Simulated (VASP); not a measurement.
# SnF4 (I4mm) in VASP: single point with r2SCAN

Aim: the single point of SnF4 with r2SCAN.

Everything below comes from runs of VASP 6.6.1. Logs are shortened: lines on timing, memory, paths and dates and some standing lists are left out, and cuts for length are marked.

### 1 The cell of the first run

The structure is tetragonal, space group I4mm (No. 107). Conventional cell: a = 4.050 Å, b = 4.050 Å, c = 7.930 Å, α = 90.00°, β = 90.00°, γ = 90.00°. Within 2.2 Å of Sn (site symmetry 4mm) lie 6 F at 1.69 to 2.07 Å. F (site symmetry 4mm) has 1 Sn at 1.69 Å within 2.2 Å. F (site symmetry 4mm) has 1 Sn at 2.07 Å and 12 F at 2.76 to 2.91 Å within 3.0 Å. Within 3.0 Å of F (site symmetry 2mm) lie 2 Sn at 2.03 Å and 12 F at 2.76 to 2.91 Å.

### 2 Single point, r2SCAN

POSCAR

```
SnF4
1.0
   -2.0250000000      2.0250000000      3.9650000000
    2.0250000000     -2.0250000000      3.9650000000
    2.0250000000      2.0250000000     -3.9650000000
Sn F
1 4
Direct
    0.0236443884      0.0236443884      0.0000000000
    0.2370000000      0.2370000000      0.0000000000
    0.7630000000      0.7630000000      0.0000000000
    0.5000000000      0.0000000000      0.5000000000
    0.0000000000      0.5000000000      0.5000000000
```

INCAR.step1

```
SYSTEM = SnF4
PREC = Accurate
ENCUT = 520
ISMEAR = 0
SIGMA = 0.05
LREAL = .False.
LASPH = .True.
NELM = 60
NBANDS = 29
GGA = PE
ALGO = Normal
EDIFF = 1E-4
LWAVE = .True.
LCHARG = .False.
```

INCAR.step2

```
SYSTEM = SnF4
PREC = Accurate
ENCUT = 520
EDIFF = 1E-7
ISMEAR = 0
SIGMA = 0.05
LREAL = .False.
LASPH = .True.
NELM = 60
ALGO = Normal
ISIF = 2
LWAVE = .False.
LCHARG = .False.
METAGGA = R2SCAN
LMIXTAU = .True.
NBANDS = 29
ISTART = 1
```

KPOINTS

```
Automatic mesh
0
Gamma
  8 8 8
  0 0 0
```

Potentials or basis: VASP PAW PBE potentials, release 64 (Sn_d, F).

Run with:

```
> cat potpaw_PBE.64/Sn_d/POTCAR potpaw_PBE.64/F/POTCAR > POTCAR
> cp INCAR.step1 INCAR
> mpirun -np 1 vasp_std > vasp.out
> cp INCAR.step2 INCAR
> mpirun -np 1 vasp_std > vasp.out
```

OUTCAR:

```text
SYSTEM = SnF4
   PREC = Accurate
   ENCUT = 520
   EDIFF = 1E-7
   ISMEAR = 0
   LREAL = .False.
   LASPH = .True.
   NELM = 60
   ISIF = 2
   METAGGA = R2SCAN
   ISTART = 1

 ion  position               nearest neighbor table
   1  0.024  0.024  0.000-   2 1.69   4 2.03   5 2.03   5 2.03   4 2.03   3 2.07
   2  0.237  0.237  0.000-   1 1.69
   3  0.763  0.763  0.000-   1 2.07
   4  0.500  0.000  0.500-   1 2.03   1 2.03
   5  0.000  0.500  0.500-   1 2.03   1 2.03

  LATTYP: Found a body centered tetragonal cell.
 ALAT       =     4.0500000000
 C/A-ratio  =     1.9580246914

  Lattice vectors:

 A1 = (  -2.0250000000,   2.0250000000,   3.9650000000)
 A2 = (   2.0250000000,  -2.0250000000,   3.9650000000)
 A3 = (   2.0250000000,   2.0250000000,  -3.9650000000)

Analysis of symmetry for initial positions (statically):
=====================================================================
 Subroutine PRICEL returns:
 Original cell was already a primitive cell.

 Routine SETGRP: Setting up the symmetry group for a
 body centered tetragonal supercell.

 Subroutine GETGRP returns: Found  8 space group operations
 (whereof  8 operations were pure point group operations)
 out of a pool of 16 trial point group operations.

The static configuration has the point symmetry C_4v.

Analysis of symmetry for dynamics (positions and initial velocities):
=====================================================================
 Subroutine PRICEL returns:
 Original cell was already a primitive cell.

 Routine SETGRP: Setting up the symmetry group for a
 body centered tetragonal supercell.

 Subroutine GETGRP returns: Found  8 space group operations
 (whereof  8 operations were pure point group operations)
 out of a pool of 16 trial point group operations.

The dynamic configuration has the point symmetry C_4v.

 Subroutine INISYM returns: Found  8 space group operations
 (whereof  8 operations are pure point group operations),
 and found     1 'primitive' translations

----------------------------------------------------------------------------------------

                                     Primitive cell

  volume of cell :      65.0359

  direct lattice vectors                    reciprocal lattice vectors
    -2.025000000  2.025000000  3.965000000     0.000000000  0.246913580  0.126103405
[... 92 lines left out ...]
   EDIFF  = 0.1E-06   stopping-criterion for ELM
   LREAL  =      F    real-space projection
   EDIFFG = 0.1E-05   stopping-criterion for IOM
   NSW    =      0    number of steps for IOM
   IBRION =     -1    ionic relax: 0-MD 1-quasi-New 2-CG
   NFREE  =      0    steps in history (QN), initial steepest desc. (CG)
   ISIF   =      2    stress and relaxation
   ISYM   =      2    0-nonsym 1-usesym 2-fastsym
   POTIM  = 0.5000    time-step for ionic-motion
   TEBEG  =    0.0;   TEEND  =   0.0 temperature during run
   PSTRESS=    0.0 pullay stress
   NELECT =      42.0000    total number of electrons
   NUPDOWN=      -1.0000    fix difference up-down
   EMIN   =  10.00;   EMAX   =-10.00  energy-range for DOS
   EFERMI =   0.00;   METHOD = LEGACY
   ISMEAR =     0;   SIGMA  =   0.05  broadening in eV -4-tet -1-fermi 0-gaus
   EFERMI_NEDOS =   21; number of points for ismear=-14 and -15
   IALGO  =     38    algorithm
   IMIX   =      4    mixing-type and parameters
     AMIX     =   0.40;   BMIX     =  1.00
     AMIX_MAG =   1.60;   BMIX_MAG =  1.00
  volume/ion in A,a.u.               =      13.01        87.78
  Fermi-wavevector in a.u.,A,eV,Ry     =   1.415056  2.674067 27.244067  2.002382
  Thomas-Fermi vector in A             =   2.536534
   LORBIT       =      0    0 simple, 1 ext, 2 COOP (PROOUT), +10 PAW based schemes
   METAGGA = R2SCAN    functional components
   LHFCALC =     F    Hartree Fock is set to
   AEXX    =    0.0000 exact exchange contribution
   IVDW    =     0    specifies the selected vdW correction
   LEPSILON=     F    determine dielectric tensor
   LRPA    =     F    only Hartree local field effects (RPA)
 non-spin polarized calculation
 Gauss-broadening in eV      SIGMA  =   0.05
  energy-cutoff  :      520.00
  volume of cell :       65.04
 maximum number of plane-waves:      1784
   NGX = 19   NGY = 19   NGZ = 19

 number of electron      42.0000036 magnetization

 Free energy of the ion-electron system (eV)
  ---------------------------------------------------
  ext. energy  EPLUGINS =         0.00000000
  ---------------------------------------------------
  free energy    TOTEN  =       -49.11615809 eV

  energy without entropy =      -49.11615809  energy(sigma->0) =      -49.11615809

 E-fermi :  -0.0499     XC(G=0): -10.3341

 val. band max:       -0.2945054633   @ k =   0.5000   0.5000   0.0000
 cond. band min:       3.6687029012   @ k =   0.0000   0.0000   0.0000
 fundamental gap:      3.9632083645
 Fermi energy:        -0.0499460189

 k-point     1 :       0.0000    0.0000    0.0000
  band No.  band energies     occupation
      1     -24.5124      2.00000
      2     -23.8938      2.00000
      3     -23.8395      2.00000
      4     -20.8195      2.00000
      5     -20.0397      2.00000
      6     -19.9352      2.00000
[... 757 lines left out ...]
     28      16.4650      0.00000
     29      17.3495      0.00000

 [... further k-points ...]

------------------------ aborting loop because EDIFF is reached ----------------------------------------

  FORCE on cell =-STRESS in cart. coord.  units (eV):
  Direction    XX          YY          ZZ          XY          YZ          ZX
  --------------------------------------------------------------------------------------
  -------------------------------------------------------------------------------------
  Total        0.6169422      0.6169422      9.2987681      0.0000000      0.0000000      0.0000000
  in kB       15.1985386     15.1985386    229.0776711      0.0000000      0.0000000      0.0000000
  external PRESSURE =      86.4915828 kB  Pullay stress =       0.0000000 kB

 VOLUME and BASIS-vectors are now :
 -----------------------------------------------------------------------------
  energy-cutoff  :      520.00
  volume of cell :       65.04
      direct lattice vectors                 reciprocal lattice vectors
    -2.025000000  2.025000000  3.965000000     0.000000000  0.246913580  0.126103405
     2.025000000 -2.025000000  3.965000000     0.246913580  0.000000000  0.126103405
     2.025000000  2.025000000 -3.965000000     0.246913580  0.246913580  0.000000000

 POSITION                                       TOTAL-FORCE (eV/Angst)
 -----------------------------------------------------------------------------------
      0.00000      0.00000      0.18750         0.000000      0.000000    -10.666064
      0.00000      0.00000      1.87941        -0.000000     -0.000000      8.408072
      0.00000      0.00000      6.05059        -0.000000     -0.000000      2.122806
      0.00000      2.02500      0.00000         0.000000      0.000000      0.067593
      2.02500      0.00000      0.00000         0.000000      0.000000      0.067593
 -----------------------------------------------------------------------------------
    total drift:                               -0.000001     -0.000001      0.004990

  FREE ENERGIE OF THE ION-ELECTRON SYSTEM (eV)
  ---------------------------------------------------
  free  energy   TOTEN  =       -49.1161580858 eV

  energy  without entropy=      -49.1161580858  energy(sigma->0) =      -49.11615809
```

OUTCAR.step1:

```text
SYSTEM = SnF4
   PREC = Accurate
   ENCUT = 520
   ISMEAR = 0
   LREAL = .False.
   LASPH = .True.
   NELM = 60
[... 1000 lines left out ...]
      0.00000      0.00000      6.05059         0.000000      0.000000      1.832697
      0.00000      2.02500      0.00000        -0.000000     -0.000000     -0.005381
      2.02500      0.00000      0.00000        -0.000000     -0.000000     -0.005381
 -----------------------------------------------------------------------------------
    total drift:                                0.000001      0.000001      0.000665

  FREE ENERGIE OF THE ION-ELECTRON SYSTEM (eV)
  ---------------------------------------------------
  free  energy   TOTEN  =       -21.7500894350 eV

  energy  without entropy=      -21.7500894350  energy(sigma->0) =      -21.75008944
```

Run time: 5.7 min. Hardware: 1 thread of Intel Xeon Platinum 8259CL at 2.50GHz (Skylake/Cascade Lake), shared host; peak memory 0.27 GiB.

What came out:

```
Free energy            : -49.1162 eV
Pressure               : 8.6 GPa
Largest force          : 10.666 eV/Å
Band gap on the k mesh : 3.96 eV (least direct gap 4.06 eV)
```

Forces in eV/Å, atoms in the order of the input:
```
Sn    0.000   0.000 -10.666
F     0.000   0.000   8.408
F     0.000   0.000   2.123
F     0.000   0.000   0.068
F     0.000   0.000   0.068
```

Stress tensor (GPa, compression positive):
```
 1.52  0.00  0.00
 0.00  1.52  0.00
 0.00  0.00 22.91
```

Caveat: the cell differs from its parent crystal (all Sn atoms moved +0.188 Å, as atom 1 towards its neighbour atom 2 (F) at 1.879 Å); the stress differs along the axes, from 2 to 23 GPa; the PAW data sets were made with another functional, which shifts forces and pressure a little; spin-orbit coupling is left out, which moves the levels of the heavy elements. A k mesh can miss the band edges.
